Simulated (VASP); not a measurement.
# SrAs2Ru2 (I4/mmm) in VASP: notebook, part 2 of 2

VASP 6.6.1.

**3. Single point, PBEsol**

This run uses another cell than the first one, of 21.46 Å³/atom.

Input file INCAR:

```
PREC     = Accurate       # precision mode
ENCUT    = 520            # plane-wave cutoff, eV
EDIFF    = 1E-6           # SCF threshold, eV
ISMEAR   = -1             # smearing method
SIGMA    = 0.05           # smearing width, eV
LREAL    = F              # projectors in reciprocal space
LASPH    = T              # aspherical terms in the spheres
NELM     = 100            # most SCF steps
ALGO     = Normal         # electronic algorithm
ISIF     = 2              # what is computed and relaxed
LWAVE    = F              # write WAVECAR
LCHARG   = F              # write CHGCAR
GGA      = PS             # functional
NBANDS   = 32             # bands
```

Input file KPOINTS:

```
Automatic mesh
0
Gamma
  9 9 9
```

Input file POSCAR:

```
SrAs2Ru2
1.0
   -2.1416474046      2.1416474046      5.8486122627
    2.1416474046     -2.1416474046      5.8486122627
    2.1416474046      2.1416474046     -5.8486122627
Sr As Ru
1 2 2
Direct
    0.0000000000      0.0000000000      0.0000000000
    0.6432220000      0.6432220000      0.0000000000
    0.3567780000      0.3567780000      0.0000000000
    0.2500000000      0.7500000000      0.5000000000
    0.7500000000      0.2500000000      0.5000000000
```

Potentials or basis: VASP PAW PBE potentials, release 64 (Sr_sv, As, Ru_pv).

Command:

```
$ cat potpaw_PBE.64/Sr_sv/POTCAR potpaw_PBE.64/As/POTCAR potpaw_PBE.64/Ru_pv/POTCAR > POTCAR
$ mpirun -np 1 vasp_std > vasp.out
```

OUTCAR:

```text
PREC = Accurate
   ENCUT = 520
   EDIFF = 1E-6
   ISMEAR = -1
   LREAL = F
   LASPH = T
   NELM = 100
   ISIF = 2
   GGA = PS

 ion  position               nearest neighbor table
   1  0.000  0.000  0.000-   2 3.46   2 3.46   2 3.46   3 3.46   2 3.46   3 3.46   3 3.46   3 3.46
                             4 3.62   4 3.62   5 3.62   5 3.62   5 3.62   4 3.62   4 3.62   5 3.62
   2  0.643  0.643  0.000-   4 2.48   5 2.48   4 2.48   5 2.48   1 3.46   1 3.46   1 3.46   1 3.46

   3  0.357  0.357  0.000-   4 2.48   5 2.48   4 2.48   5 2.48   1 3.46   1 3.46   1 3.46   1 3.46

   4  0.250  0.750  0.500-   3 2.48   2 2.48   3 2.48   2 2.48   5 3.03   5 3.03   5 3.03   5 3.03
                             1 3.62   1 3.62   1 3.62   1 3.62
   5  0.750  0.250  0.500-   3 2.48   2 2.48   3 2.48   2 2.48   4 3.03   4 3.03   4 3.03   4 3.03
                             1 3.62   1 3.62   1 3.62   1 3.62

  LATTYP: Found a body centered tetragonal cell.
 ALAT       =     4.2832948092
 C/A-ratio  =     2.7308941006

  Lattice vectors:

 A1 = (  -2.1416474046,   2.1416474046,   5.8486122627)
 A2 = (   2.1416474046,  -2.1416474046,   5.8486122627)
 A3 = (   2.1416474046,   2.1416474046,  -5.8486122627)

Analysis of symmetry for initial positions (statically):
=====================================================================
 Subroutine PRICEL returns:
 Original cell was already a primitive cell.

 Routine SETGRP: Setting up the symmetry group for a
 body centered tetragonal supercell.

 Subroutine GETGRP returns: Found 16 space group operations
 (whereof 16 operations were pure point group operations)
 out of a pool of 16 trial point group operations.

The static configuration has the point symmetry D_4h.

Analysis of symmetry for dynamics (positions and initial velocities):
=====================================================================
 Subroutine PRICEL returns:
 Original cell was already a primitive cell.

 Routine SETGRP: Setting up the symmetry group for a
 body centered tetragonal supercell.

 Subroutine GETGRP returns: Found 16 space group operations
 (whereof 16 operations were pure point group operations)
 out of a pool of 16 trial point group operations.

The dynamic configuration has the point symmetry D_4h.

 Subroutine INISYM returns: Found 16 space group operations
 (whereof 16 operations are pure point group operations),
 and found     1 'primitive' translations

----------------------------------------------------------------------------------------

                                     Primitive cell

  volume of cell :     107.3022

  direct lattice vectors                    reciprocal lattice vectors
    -2.141647405  2.141647405  5.848612263     0.000000000  0.233465135  0.085490365
     2.141647405 -2.141647405  5.848612263     0.233465135  0.000000000  0.085490365
     2.141647405  2.141647405 -5.848612263     0.233465135  0.233465135  0.000000000

  length of vectors
     6.586317075  6.586317075  6.586317075     0.248625364  0.248625364  0.330169560

  position of ions in fractional coordinates (direct lattice)
     0.000000000  0.000000000  0.000000000
     0.643222000  0.643222000  0.000000000
     0.356778000  0.356778000  0.000000000
     0.250000000  0.750000000  0.500000000
     0.750000000  0.250000000  0.500000000

[... 28 lines left out ...]

 Subroutine IBZKPT returns following result:
 ===========================================

 Found     75 irreducible k-points:

 Following reciprocal coordinates:
            Coordinates               Weight
  0.000000  0.000000  0.000000      1.000000
  0.111111  0.000000 -0.000000      8.000000
  0.222222  0.000000 -0.000000      8.000000
  0.333333  0.000000  0.000000      8.000000
  0.444444  0.000000 -0.000000      8.000000
  0.111111  0.111111 -0.000000      8.000000
[... 16 lines left out ...]
 -0.333333  0.333333  0.000000      4.000000
  0.444444  0.444444 -0.000000      8.000000
 [... further k-points ...]
   k-points           NKPTS =     75   k-points in BZ     NKDIM =     75   number of bands    NBANDS=     32
   number of dos      NEDOS =    301   number of ions     NIONS =      5
   total plane-waves  NPLWV = 125000
   dimension x,y,z NGX =    50 NGY =   50 NGZ =   50
   dimension x,y,z NGXF=   100 NGYF=  100 NGZF=  100
   ions per type =               1   2   2
   NGX,Y,Z   is equivalent  to a cutoff of  12.62, 12.62, 12.62 a.u.
   NGXF,Y,Z  is equivalent  to a cutoff of  25.24, 25.24, 25.24 a.u.
 SYSTEM =  unknown system
   PREC   = accura    normal or accurate (medium, high low for compatibility)
   ISTART =      0    job   : 0-new  1-cont  2-samecut
   ICHARG =      2    charge: 1-file 2-atom 10-const
   ISPIN  =      1    spin polarized calculation?
   LNONCOLLINEAR =      F non collinear calculations
   LSORBIT =      F    spin-orbit coupling
   LASPH  =      T    aspherical Exc in radial PAW
   ENCUT  =  520.0 eV  38.22 Ry    6.18 a.u.  12.25 12.25 12.25*2*pi/ulx,y,z
   NELM   =    100;   NELMIN=  2; NELMDL= -5     # of ELM steps
   EDIFF  = 0.1E-05   stopping-criterion for ELM
   LREAL  =      F    real-space projection
   EDIFFG = 0.1E-04   stopping-criterion for IOM
   NSW    =      0    number of steps for IOM
   IBRION =     -1    ionic relax: 0-MD 1-quasi-New 2-CG
   NFREE  =      0    steps in history (QN), initial steepest desc. (CG)
   ISIF   =      2    stress and relaxation
   ISYM   =      2    0-nonsym 1-usesym 2-fastsym
   POTIM  = 0.5000    time-step for ionic-motion
   TEBEG  =    0.0;   TEEND  =   0.0 temperature during run
   PSTRESS=    0.0 pullay stress
   NELECT =      48.0000    total number of electrons
   NUPDOWN=      -1.0000    fix difference up-down
   EMIN   =  10.00;   EMAX   =-10.00  energy-range for DOS
   EFERMI =   0.00;   METHOD = LEGACY
   ISMEAR =    -1;   SIGMA  =   0.05  broadening in eV -4-tet -1-fermi 0-gaus
   EFERMI_NEDOS =   21; number of points for ismear=-14 and -15
   IALGO  =     38    algorithm
   IMIX   =      4    mixing-type and parameters
     AMIX     =   0.40;   BMIX     =  1.00
     AMIX_MAG =   1.60;   BMIX_MAG =  1.00
  volume/ion in A,a.u.               =      21.46       144.82
  Fermi-wavevector in a.u.,A,eV,Ry     =   1.252042  2.366017 21.328627  1.567610
  Thomas-Fermi vector in A             =   2.385961
   LORBIT       =      0    0 simple, 1 ext, 2 COOP (PROOUT), +10 PAW based schemes
   GGA     = PS    functional components
   LHFCALC =     F    Hartree Fock is set to
   AEXX    =    0.0000 exact exchange contribution
   IVDW    =     0    specifies the selected vdW correction
   LEPSILON=     F    determine dielectric tensor
   LRPA    =     F    only Hartree local field effects (RPA)
 non-spin polarized calculation
  energy-cutoff  :      520.00
  volume of cell :      107.30
 maximum number of plane-waves:      2914
 NGX is ok and might be reduce to    50
   NGX = 25   NGY = 25   NGZ = 25

 number of electron      48.0000000 magnetization

 Free energy of the ion-electron system (eV)
  ---------------------------------------------------
  ext. energy  EPLUGINS =         0.00000000
  ---------------------------------------------------
  free energy    TOTEN  =       -35.37912024 eV

  energy without entropy =      -35.36273700  energy(sigma->0) =      -35.37092862

 E-fermi :   6.0237     XC(G=0): -10.6944

 val. band max:        6.0197324489   @ k =   0.4444   0.2222   0.1111
 cond. band min:       6.0309800094   @ k =  -0.4444   0.4444   0.0000
 fundamental gap:      0.0112475605
 Fermi energy:         6.0237145151

 k-point     1 :       0.0000    0.0000    0.0000
  band No.  band energies     occupation
      1     -36.3416      2.00000
      2     -36.3416      2.00000
      3     -36.1836      2.00000
      4     -36.1836      2.00000
      5     -36.0762      2.00000
      6     -36.0362      2.00000
[... 829 lines left out ...]
     31      11.1752      0.00000
     32      11.3979      0.00000

 [... further k-points ...]
[... 5 lines left out ...]
  --------------------------------------------------------------------------------------
  -------------------------------------------------------------------------------------
  Total       -7.3148136     -7.3148136     -5.5474498      0.0000000     -0.0000000      0.0000000
  in kB     -109.2207319   -109.2207319    -82.8314373      0.0000000     -0.0000000      0.0000000
  external PRESSURE =    -100.4243004 kB  Pullay stress =       0.0000000 kB

 VOLUME and BASIS-vectors are now :
 -----------------------------------------------------------------------------
  energy-cutoff  :      520.00
  volume of cell :      107.30
      direct lattice vectors                 reciprocal lattice vectors
    -2.141647405  2.141647405  5.848612263     0.000000000  0.233465135  0.085490365
     2.141647405 -2.141647405  5.848612263     0.233465135  0.000000000  0.085490365
     2.141647405  2.141647405 -5.848612263     0.233465135  0.233465135  0.000000000

 POSITION                                       TOTAL-FORCE (eV/Angst)
 -----------------------------------------------------------------------------------
      0.00000      0.00000      0.00000         0.000000      0.000000     -0.000000
      0.00000      0.00000      7.52391         0.000000      0.000000      0.794653
      0.00000      0.00000      4.17331        -0.000000     -0.000000     -0.794653
      2.14165      0.00000      2.92431         0.000000      0.000000     -0.000000
      0.00000      2.14165      2.92431         0.000000      0.000000     -0.000000
 -----------------------------------------------------------------------------------
    total drift:                               -0.000000      0.000000      0.000000

  FREE ENERGIE OF THE ION-ELECTRON SYSTEM (eV)
  ---------------------------------------------------
  free  energy   TOTEN  =       -35.3791202419 eV

  energy  without entropy=      -35.3627369986  energy(sigma->0) =      -35.37092862
```

Wall time 3 min (1 thread of Intel Xeon 6975P-C (Granite Rapids), shared host); peak memory 0.51 GiB.

Results:

```
Free energy            : -35.3791 eV
Pressure               : -10.0 GPa
Largest force          : 0.795 eV/Å
Band gap on the k mesh : zero (bands 24 and 25 overlap by 0.98 eV)
```

Forces on the atoms (eV/Å):
```
Sr   0.000  0.000  0.000
As   0.000  0.000  0.795
As   0.000  0.000 -0.795
Ru   0.000  0.000  0.000
Ru   0.000  0.000  0.000
```

Stress tensor (GPa, compression positive):
```
-10.92   0.00   0.00
  0.00 -10.92   0.00
  0.00   0.00  -8.28
```

Levels at points of the mesh, in eV from the Fermi level:
```tsv
k point	band 20	band 21	band 22	band 23	band 24	band 25	band 26	band 27	band 28	band 29
(0.00, 0.00, 0.00)	-0.99	-0.80	-0.26	-0.11	-0.11	0.96	0.98	1.53	2.65	2.65
```

Caveat: the cell stands under tension; the PAW data sets were made with another functional, which shifts forces and pressure a little.

**4. Single point, PBEsol**

This run uses another cell than the first one, of 22.26 Å³/atom.

Input file INCAR:

```
SYSTEM = SrAs2Ru2
PREC = Accurate
ENCUT = 520
EDIFF = 1E-6
ISMEAR = -1
SIGMA = 0.05
LREAL = .FALSE.
LASPH = .TRUE.
NELM = 100
ALGO = Normal
ISIF = 2
LWAVE = .FALSE.
LCHARG = .FALSE.
GGA = PS
NBANDS = 32
```

Input file KPOINTS:

```
Automatic mesh
0
G
  9 9 9
  0 0 0
```

Edit POSCAR of step 3 so:

```diff
@@ -2,5 +2,5 @@
 1.0
-   -2.1416474046      2.1416474046      5.8486122627
-    2.1416474046     -2.1416474046      5.8486122627
-    2.1416474046      2.1416474046     -5.8486122627
+   -2.1677676301      2.1677676301      5.9199438325
+    2.1677676301     -2.1677676301      5.9199438325
+    2.1677676301      2.1677676301     -5.9199438325
 Sr As Ru
```

Command:

```
$ cat potpaw_PBE.64/Sr_sv/POTCAR potpaw_PBE.64/As/POTCAR potpaw_PBE.64/Ru_pv/POTCAR > POTCAR
$ mpirun -np 1 vasp_std > vasp.out
```

It took 3.4 min on 1 thread of Intel Xeon 6975P-C (Granite Rapids), shared host; peak memory 0.52 GiB.

Results (log left out):

```yaml
Free_energy: -35.0957 eV
Pressure: -12.8 GPa
Largest_force: 1.125 eV/Å
Band_gap_on_the_k_mesh: zero (bands 24 and 25 overlap by 0.89 eV)
```

Forces in eV/Å, atoms in the order of the input:
```
Sr   0.000  0.000  0.000
As   0.000  0.000  1.125
As   0.000  0.000 -1.125
Ru   0.000  0.000  0.000
Ru   0.000  0.000  0.000
```

Stress tensor (GPa, compression positive):
```
-13.96   0.00   0.00
  0.00 -13.96   0.00
  0.00   0.00 -10.37
```

Levels at points of the mesh, in eV from the Fermi level:
```
           k point  band 20  band 21  band 22  band 23  band 24  band 25  band 26  band 27  band 28  band 29
(0.00, 0.00, 0.00)    -0.93    -0.75    -0.25    -0.08    -0.08     0.90     1.04     1.37     2.56     2.56
```

Caveat: the cell stands under tension; the PAW data sets were made with another functional, which shifts forces and pressure a little.

**5. The runs side by side**

| cell | gap on the mesh (eV) | pressure (GPa) | largest force (eV/Å) |
| --- | --- | --- | --- |
| a = 6.504 Å, angles 142.0, 142.0, 54.8°, 5 atoms | none | -6.6 | 0.40 |
| a = 6.586 Å, angles 142.0, 142.0, 54.8°, 5 atoms | none | -10.0 | 0.79 |
| a = 6.667 Å, angles 142.0, 142.0, 54.8°, 5 atoms | none | -12.8 | 1.13 |

Alike in all rows: task single point; level PBEsol; potentials or basis VASP PAW PBE potentials, release 64 (Sr_sv, As, Ru_pv); no spin polarisation; k mesh 9 × 9 × 9; cutoff (eV) 520; smearing fermi-dirac 0.05 eV.

Caveats: the cell stands under tension; the PAW data sets were made with another functional, which shifts forces and pressure a little.

Total energies depend on the potentials used, so only differences within one code and one set of settings carry meaning.
